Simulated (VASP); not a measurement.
# Al16N15 (a cell with a defect) in VASP: settings compared

Aim: see how the results for Al16N15 (a cell with a defect) move with the level of theory and the settings. Levels: LDA, r2SCAN. Tasks: single point.

Program: VASP 6.6.1. These are calculated values, not measurements. Logs are shortened: lines on timing, memory, paths and dates and some standing lists are left out, and cuts for length are marked.

### 1 The cell of the first run

The cell holds a defect, 31 atoms: a = 6.260 Å, b = 6.260 Å, c = 10.036 Å, α = 90.00°, β = 90.00°, γ = 120.00°.

### 2 Single point, LDA

Contents of INCAR:

```
SYSTEM = Al16N15
  ALGO = Normal
  EDIFF = 1E-6
  ENCUT = 520
  GGA_COMPAT = .False.
  ISIF = 2
  ISMEAR = -1
  LASPH = .True.
  LCHARG = .True.
  LELF = .True.
  LREAL = Auto
  LVHAR = .True.
  LWAVE = .False.
  NBANDS = 82
  NELECT = 120.0
  NELM = 120
  PREC = Accurate
  SIGMA = 0.01
```

Contents of KPOINTS:

```
Automatic mesh
0
Gamma
  1 1 1
  0.25 0.25 0.25
```

Contents of POSCAR:

```
Al16N15
1.0
    6.2604124000      0.0000000600      0.0000000000
   -3.1302062500      5.4216761500      0.0000000000
    0.0000000000      0.0000000000     10.0361163400
Al N
16 15
Direct
    0.3535132700      0.2079256100      0.2615151400
    0.1571546600      0.3284462600      0.5052325200
    0.3382866700      0.1766979300      0.7492571900
    0.1621570000      0.3310912400      0.9980234100
    0.3521142300      0.6447387700      0.2625021700
    0.1640851500      0.8322636200      0.5101000100
    0.3372336200      0.6601799100      0.7488871600
    0.1646584000      0.8326073600      0.9418535200
    0.8315348300      0.1654497100      0.2559149700
    0.6680656700      0.3290321400      0.5054216800
    0.8319320900      0.1650230500      0.7531801800
    0.6661866700      0.3306898900      0.9980399600
    0.7890878900      0.6435306000      0.2614134600
    0.6683237100      0.8394595200      0.5051186600
    0.8205189100      0.6589972100      0.7489615000
    0.6660982600      0.8351099100      0.9980883100
    0.3278814400      0.1622495600      0.4416880300
    0.1633473100      0.3297617200      0.1911450900
    0.3330724100      0.1712730600      0.9434265800
    0.1654178300      0.3301201400      0.6913130000
    0.3271335200      0.6687183500      0.4422967200
   -0.1659376900      0.6688344200      0.4416203600
    0.3326750400      0.6648134900      0.9430554600
    0.1661324200      0.8310038300      0.7027627900
    0.8300276300      0.1667753600      0.4413329700
    0.6665387300      0.3302141500      0.1910921800
    0.8305872200      0.1664785400      0.9429267700
    0.6672354700      0.3298689500      0.6915427300
    0.6671257500      0.8336278800      0.1911968600
    0.8257168100      0.6638256200      0.9434950600
    0.6669194700      0.8318506700      0.6910839200
```

Potentials or basis: VASP PAW LDA potentials, release 64 (Al, N).

Run with:

```
> cat potpaw_LDA.64/Al/POTCAR potpaw_LDA.64/N/POTCAR > POTCAR
> mpirun -np 1 vasp_std > vasp.out
```

OUTCAR:

```text
SYSTEM = Al16N15
   EDIFF = 1E-6
   ENCUT = 520
   ISIF = 2
   ISMEAR = -1
   LASPH = .True.
   LREAL = Auto
   NELECT = 120.0
   NELM = 120
   PREC = Accurate

 ion  position               nearest neighbor table
   1  0.354  0.208  0.262-  17 1.83  18 1.85  26 1.85  13 2.73   5 2.74  10 2.99   2 3.00   9 3.13
                             9 3.14  12 3.15   4 3.15   6 3.22
   2  0.157  0.328  0.505-  20 1.87  25 1.89  17 1.93  21 1.95   5 2.99   1 3.00   7 3.04   3 3.04
                            11 3.05  14 3.06   9 3.06  10 3.06   6 3.13   6 3.13  10 3.20  14 3.20
   3  0.338  0.177  0.749-  20 1.86  28 1.88  24 1.93  19 1.95   8 2.69  15 3.02   7 3.03  10 3.03
                             6 3.04   2 3.04  12 3.07   4 3.07  11 3.13  11 3.13   7 3.23  15 3.24
   4  0.162  0.331  0.998-  19 1.88  27 1.88  23 1.89  18 1.94  11 3.04   7 3.07   3 3.07  12 3.10
                            16 3.11   9 3.15   1 3.15  16 3.16  12 3.16   5 3.16   8 3.18   8 3.18
   5  0.352  0.645  0.263-  21 1.82  18 1.86  29 1.86   1 2.74  13 2.74  14 2.99   2 2.99   9 3.14
                             9 3.14   4 3.16  16 3.16   6 3.21
   6  0.164  0.832  0.510-  21 1.90  17 1.92  22 1.92  24 1.93  15 3.04   7 3.04   3 3.04  14 3.13
                            10 3.13   2 3.13   2 3.13  10 3.13  14 3.13   5 3.21  13 3.22   1 3.22
   7  0.337  0.660  0.749-  31 1.88  20 1.88  24 1.91  23 1.95   8 2.69  15 3.03   3 3.03  14 3.04
                             2 3.04   6 3.04  16 3.07   4 3.07  11 3.13  11 3.13   3 3.23  15 3.23
   8  0.165  0.833  0.942-  23 1.82  19 1.84  30 1.84  24 2.40   3 2.69  15 2.69   7 2.69   4 3.18
                            12 3.18  16 3.18  12 3.18  16 3.18   4 3.18
   9  0.832  0.165  0.256-  25 1.86  26 1.90  29 1.91  18 1.91   2 3.06  14 3.06  10 3.07   1 3.13
                            13 3.13   5 3.14   5 3.14  13 3.14   1 3.14  16 3.15  12 3.15   4 3.15
  10  0.668  0.329  0.505-  28 1.87  25 1.87  22 1.95  17 1.95   1 2.99  13 2.99  15 3.03   3 3.03
                            11 3.06   2 3.06  14 3.07   9 3.07   6 3.13   6 3.13  14 3.19   2 3.20
  11  0.832  0.165  0.753-  28 1.89  27 1.90  31 1.91  20 1.91  16 3.04   4 3.04  12 3.04   2 3.05
                            14 3.05  10 3.06   3 3.13  15 3.13   7 3.13   7 3.13  15 3.13   3 3.13
  12  0.666  0.331  0.998-  27 1.87  30 1.89  19 1.89  26 1.94  11 3.04   3 3.07  15 3.07  16 3.10
                             4 3.10  13 3.15   1 3.15   9 3.15   4 3.16  16 3.16   8 3.18   8 3.18
  13  0.789  0.644  0.261-  22 1.83  29 1.85  26 1.85   1 2.73   5 2.74  10 2.99  14 3.00   9 3.13
                             9 3.14  12 3.15  16 3.15   6 3.22
  14  0.668  0.839  0.505-  31 1.87  25 1.89  22 1.93  21 1.95   5 2.99  13 3.00   7 3.04  15 3.04
                            11 3.05   2 3.06   9 3.06  10 3.07   6 3.13   6 3.13  10 3.19   2 3.20
  15  0.821  0.659  0.749-  31 1.86  28 1.88  24 1.93  30 1.95   8 2.69   3 3.02   7 3.03  10 3.03
                             6 3.04  14 3.04  12 3.07  16 3.08  11 3.13  11 3.13   7 3.23   3 3.24
  16  0.666  0.835  0.998-  30 1.88  27 1.88  23 1.89  29 1.94  11 3.04   7 3.07  15 3.08  12 3.10
                             4 3.11   9 3.15  13 3.15   4 3.16  12 3.16   5 3.16   8 3.18   8 3.18
  17  0.328  0.162  0.442-   1 1.83   6 1.92   2 1.93  10 1.95
  18  0.163  0.330  0.191-   1 1.85   5 1.86   9 1.91   4 1.94
  19  0.333  0.171  0.943-   8 1.84   4 1.88  12 1.89   3 1.95
  20  0.165  0.330  0.691-   3 1.86   2 1.87   7 1.88  11 1.91
  21  0.327  0.669  0.442-   5 1.82   6 1.90   2 1.95  14 1.95
  22  0.834  0.669  0.442-  13 1.83   6 1.92  14 1.93  10 1.95
  23  0.333  0.665  0.943-   8 1.82  16 1.89   4 1.89   7 1.95
  24  0.166  0.831  0.703-   7 1.91  15 1.93   3 1.93   6 1.93   8 2.40
  25  0.830  0.167  0.441-   9 1.86  10 1.87   2 1.89  14 1.89
  26  0.667  0.330  0.191-   1 1.85  13 1.85   9 1.90  12 1.94
  27  0.831  0.166  0.943-  12 1.87  16 1.88   4 1.88  11 1.90
  28  0.667  0.330  0.692-  10 1.87   3 1.88  15 1.88  11 1.89
  29  0.667  0.834  0.191-  13 1.85   5 1.86   9 1.91  16 1.94
  30  0.826  0.664  0.943-   8 1.84  16 1.88  12 1.89  15 1.95
  31  0.667  0.832  0.691-  15 1.86  14 1.87   7 1.88  11 1.91

  LATTYP: Found a hexagonal cell.
 ALAT       =     6.2604124000
 C/A-ratio  =     1.6031078624

  Lattice vectors:

 A1 = (   6.2604124000,   0.0000000600,   0.0000000000)
 A2 = (  -3.1302062500,   5.4216761500,   0.0000000000)
 A3 = (   0.0000000000,   0.0000000000,  10.0361163400)

Analysis of symmetry for initial positions (statically):
=====================================================================
 Subroutine PRICEL returns:
 Original cell was already a primitive cell.

 Routine SETGRP: Setting up the symmetry group for a
 hexagonal supercell.

 Subroutine GETGRP returns: Found  1 space group operations
 (whereof  1 operations were pure point group operations)
 out of a pool of 24 trial point group operations.

The static configuration has the point symmetry C_1 .

Analysis of symmetry for dynamics (positions and initial velocities):
=====================================================================
 Subroutine PRICEL returns:
 Original cell was already a primitive cell.

 Routine SETGRP: Setting up the symmetry group for a
 hexagonal supercell.

 Subroutine GETGRP returns: Found  1 space group operations
[... 110 lines left out ...]

 Subroutine IBZKPT returns following result:
 ===========================================

 Found      6 irreducible k-points:

 Following reciprocal coordinates:
            Coordinates               Weight
  0.250000  0.250000  0.250000      2.000000
 -0.250000  0.500000  0.250000      2.000000
  0.500000  0.250000  0.250000      2.000000
 -0.250000 -0.250000  0.250000      2.000000
  0.250000  0.500000  0.250000      2.000000
  0.500000 -0.250000  0.250000      2.000000
   k-points           NKPTS =      6   k-points in BZ     NKDIM =      6   number of bands    NBANDS=     82
   number of dos      NEDOS =    301   number of ions     NIONS =     31
   total plane-waves  NPLWV = 184320
   dimension x,y,z NGX =    48 NGY =   48 NGZ =   80
   dimension x,y,z NGXF=    96 NGYF=   96 NGZF=  160
   ions per type =              16  15
   NGX,Y,Z   is equivalent  to a cutoff of  12.75, 12.75, 13.25 a.u.
   NGXF,Y,Z  is equivalent  to a cutoff of  25.49, 25.49, 26.50 a.u.
 SYSTEM =  Al16N15
   PREC   = accura    normal or accurate (medium, high low for compatibility)
   ISTART =      0    job   : 0-new  1-cont  2-samecut
   ICHARG =      2    charge: 1-file 2-atom 10-const
   ISPIN  =      1    spin polarized calculation?
   LNONCOLLINEAR =      F non collinear calculations
   LSORBIT =      F    spin-orbit coupling
   LASPH  =      T    aspherical Exc in radial PAW
   ENCUT  =  520.0 eV  38.22 Ry    6.18 a.u.  11.64 11.64 18.66*2*pi/ulx,y,z
   NELM   =    120;   NELMIN=  2; NELMDL= -5     # of ELM steps
   EDIFF  = 0.1E-05   stopping-criterion for ELM
   LREAL  =      T    real-space projection
   EDIFFG = 0.1E-04   stopping-criterion for IOM
   NSW    =      0    number of steps for IOM
   IBRION =     -1    ionic relax: 0-MD 1-quasi-New 2-CG
   NFREE  =      0    steps in history (QN), initial steepest desc. (CG)
   ISIF   =      2    stress and relaxation
   ISYM   =      2    0-nonsym 1-usesym 2-fastsym
   POTIM  = 0.5000    time-step for ionic-motion
   TEBEG  =    0.0;   TEEND  =   0.0 temperature during run
   PSTRESS=    0.0 pullay stress
   NELECT =     120.0000    total number of electrons
   NUPDOWN=      -1.0000    fix difference up-down
   EMIN   =  10.00;   EMAX   =-10.00  energy-range for DOS
   EFERMI =   0.00;   METHOD = LEGACY
   ISMEAR =    -1;   SIGMA  =   0.01  broadening in eV -4-tet -1-fermi 0-gaus
   EFERMI_NEDOS =   21; number of points for ismear=-14 and -15
   IALGO  =     38    algorithm
   IMIX   =      4    mixing-type and parameters
     AMIX     =   0.40;   BMIX     =  1.00
     AMIX_MAG =   1.60;   BMIX_MAG =  1.00
  volume/ion in A,a.u.               =      10.99        74.15
  Fermi-wavevector in a.u.,A,eV,Ry     =   1.156204  2.184909 18.188376  1.336808
  Thomas-Fermi vector in A             =   2.292826
   LORBIT       =      0    0 simple, 1 ext, 2 COOP (PROOUT), +10 PAW based schemes
   GGA     = CA    functional components
   LHFCALC =     F    Hartree Fock is set to
   AEXX    =    0.0000 exact exchange contribution
   IVDW    =     0    specifies the selected vdW correction
   LEPSILON=     F    determine dielectric tensor
   LRPA    =     F    only Hartree local field effects (RPA)
 non-spin polarized calculation
  energy-cutoff  :      520.00
  volume of cell :      340.65
 maximum number of plane-waves:      9150
 NGX is ok and might be reduce to    48
   NGX = 23   NGY = 23   NGZ = 37

 number of electron     120.0000004 magnetization

 Free energy of the ion-electron system (eV)
  ---------------------------------------------------
  ext. energy  EPLUGINS =         0.00000000
  ---------------------------------------------------
  free energy    TOTEN  =      -271.50918745 eV

  energy without entropy =     -271.50918745  energy(sigma->0) =     -271.50918745

 E-fermi :   5.3532     XC(G=0): -10.8758

 val. band max:        5.0831415998   @ k =   0.2500   0.2500   0.2500
 cond. band min:       6.7945480778   @ k =  -0.2500   0.5000   0.2500
 fundamental gap:      1.7114064780
 Fermi energy:         5.3531662482

 k-point     1 :       0.2500    0.2500    0.2500
  band No.  band energies     occupation
      1      -8.9506      2.00000
      2      -8.4327      2.00000
      3      -8.3841      2.00000
      4      -8.0877      2.00000
      5      -7.8459      2.00000
      6      -7.7385      2.00000
[... 439 lines left out ...]
     71      12.2384      0.00000
     72      12.3036      0.00000
 [bands above 72 left out]

------------------------ aborting loop because EDIFF is reached ----------------------------------------

  FORCE on cell =-STRESS in cart. coord.  units (eV):
  Direction    XX          YY          ZZ          XY          YZ          ZX
  --------------------------------------------------------------------------------------
  -------------------------------------------------------------------------------------
  Total      -37.9988654    -39.7246468    -38.2133776     -1.5447230     -0.0835858      0.0592070
  in kB     -178.7224080   -186.8393818   -179.7313363     -7.2653911     -0.3931341      0.2784722
  external PRESSURE =    -181.7643754 kB  Pullay stress =       0.0000000 kB

 VOLUME and BASIS-vectors are now :
 -----------------------------------------------------------------------------
  energy-cutoff  :      520.00
  volume of cell :      340.65
      direct lattice vectors                 reciprocal lattice vectors
     6.260412400  0.000000060  0.000000000     0.159733885  0.092222403  0.000000000
    -3.130206250  5.421676150  0.000000000    -0.000000002  0.184444804  0.000000000
     0.000000000  0.000000000 10.036116340     0.000000000  0.000000000  0.099640136

 POSITION                                       TOTAL-FORCE (eV/Angst)
 -----------------------------------------------------------------------------------
      1.56229      1.12731      2.62460        -0.013979      0.098968      0.120416
     -0.04425      1.78073      5.07057        -0.076085      0.020107      0.034712
      1.56471      0.95800      7.51963         0.068965     -0.090519     -0.002793
     -0.02121      1.79507     10.01628        -0.113232      0.085366      0.008933
      0.18621      3.49556      2.63450         0.247803     -0.148260     -0.050898
     -1.57792      4.51226      5.11942        -0.115772      0.089157      0.017104
[... 23 lines left out ...]
      3.09142      3.59905      9.46903         0.199605     -0.027166     -0.147175
      1.57133      4.51002      6.93580        -0.180840      0.082864      0.016508
 -----------------------------------------------------------------------------------
    total drift:                               -0.001572      0.001966      0.007731

  FREE ENERGIE OF THE ION-ELECTRON SYSTEM (eV)
  ---------------------------------------------------
  free  energy   TOTEN  =      -271.5091874543 eV

  energy  without entropy=     -271.5091874543  energy(sigma->0) =     -271.50918745
```

Wall time 5 min (1 thread of Intel Xeon Platinum 8375C at 2.90GHz (Ice Lake), shared host); peak memory 0.39 GiB.

Results:

```yaml
Free_energy: -271.5092 eV
Largest_force: 0.293 eV/Å
```

Forces in eV/Å, atoms in the order of the input:
```
Al  -0.014  0.099  0.120
Al  -0.076  0.020  0.035
Al   0.069 -0.091 -0.003
Al  -0.113  0.085  0.009
Al   0.248 -0.148 -0.051
Al  -0.116  0.089  0.017
Al   0.128 -0.094 -0.001
Al  -0.194  0.078 -0.093
Al   0.100 -0.057  0.000
Al  -0.103  0.028  0.015
Al   0.156 -0.074  0.009
Al  -0.115  0.076  0.010
Al  -0.094 -0.056  0.109
Al  -0.106  0.072  0.023
Al   0.109 -0.023  0.051
Al  -0.110  0.040  0.009
N    0.142 -0.033  0.005
N   -0.077  0.198  0.054
N    0.143 -0.141 -0.129
N   -0.185  0.128 -0.005
N    0.196 -0.071 -0.080
N    0.129 -0.110  0.010
N    0.208 -0.137  0.000
N   -0.168  0.097  0.025
N    0.153 -0.095 -0.016
N   -0.091  0.067  0.010
N    0.172 -0.094 -0.018
N   -0.198  0.119 -0.044
N   -0.211 -0.030  0.058
N    0.200 -0.027 -0.147
N   -0.181  0.083  0.017
```

Caveat: the k points lie up to 1.16 Å⁻¹ apart; the cell carries a net charge on a neutralising background, which shifts energy and pressure; the cell is charged against a uniform background, so pressure and absolute levels hang on convention.

(Continued in part 2 of 2.)
